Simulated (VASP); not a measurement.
## CsCa7F16 (a cell with a defect): single point with PBE

The system is CsCa7F16 (a cell with a defect).

```
CELL_PARAMETERS angstrom
0.00000 5.51605 5.51605
5.51605 0.00000 5.51605
5.51605 5.51605 0.00000
ATOMIC_POSITIONS crystal
Cs 0.00000 0.00000 0.00000
Ca 0.00000 0.00000 0.50000
Ca 0.00000 0.50000 0.00000
Ca 0.00000 0.50000 0.50000
Ca 0.50000 0.00000 0.00000
Ca 0.50000 0.00000 0.50000
Ca 0.50000 0.50000 0.00000
Ca 0.50000 0.50000 0.50000
F 0.37886 0.37886 0.37886
F 0.37886 0.37886 0.86342
F 0.37886 0.86342 0.37886
F 0.42326 0.85891 0.85891
F 0.86342 0.37886 0.37886
F 0.85891 0.42326 0.85891
F 0.85891 0.85891 0.42326
F 0.85891 0.85891 0.85891
F 0.14109 0.14109 0.14109
F 0.14109 0.14109 0.57674
F 0.14109 0.57674 0.14109
F 0.13658 0.62114 0.62114
F 0.57674 0.14109 0.14109
F 0.62114 0.13658 0.62114
F 0.62114 0.62114 0.13658
F 0.62114 0.62114 0.62114
```

```
Program                : VASP 6.6.1
Task                   : single point
Functional             : PBE
Potentials or basis    : VASP PAW PBE potentials, release 64 (Cs_sv, Ca_sv, F)
Cutoff                 : 520 eV
k mesh                 : 3 × 3 × 3
Occupations            : fermi-dirac, width 0.01 eV
Spin                   : no spin polarisation
Dipole correction      : no
Charge                 : -1
Further INCAR settings : LREAL = Auto; ALGO = Fast; EDIFF = 1e-06; NBANDS = 114; NELECT = 192.0
```

The largest force is 0.016 eV/Å and the band gap on the k mesh is 6.98 eV, indirect (least direct gap 7.04 eV).

Forces in eV/Å, atoms in the order of the input:
```
Cs   0.000  0.000  0.000
Ca   0.000  0.000  0.000
Ca   0.000  0.000  0.000
Ca   0.000  0.000  0.000
Ca   0.000  0.000  0.000
Ca   0.000  0.000  0.000
Ca   0.000  0.000  0.000
Ca   0.000  0.000  0.000
F   -0.009 -0.009 -0.009
F    0.009  0.009 -0.009
F    0.009 -0.009  0.009
F    0.001 -0.001 -0.001
F   -0.009  0.009  0.009
F   -0.001  0.001 -0.001
F   -0.001 -0.001  0.001
F    0.001  0.001  0.001
F   -0.001 -0.001 -0.001
F    0.001  0.001 -0.001
F    0.001 -0.001  0.001
F    0.009 -0.009 -0.009
F   -0.001  0.001  0.001
F   -0.009  0.009 -0.009
F   -0.009 -0.009  0.009
F    0.009  0.009  0.009
```

Levels at points of the mesh, in eV from the valence-band top:
```csv
k point,band 94,band 95,band 96,band 97,band 98,band 99
"(0.00, 0.00, 0.00)",-0.06,-0.06,-0.06,6.98,7.46,7.46
```

It took 7.3 min on 1 thread of Intel(R) Xeon(R) Platinum 8559C (Emerald Rapids), on a shared host, peak memory 0.52 GiB.

Caveat: the cell carries a net charge on a neutralising background, which shifts energy and pressure; the cell is charged against a uniform background, so pressure and absolute levels hang on convention; spin-orbit coupling is left out, which moves the levels of the heavy elements.
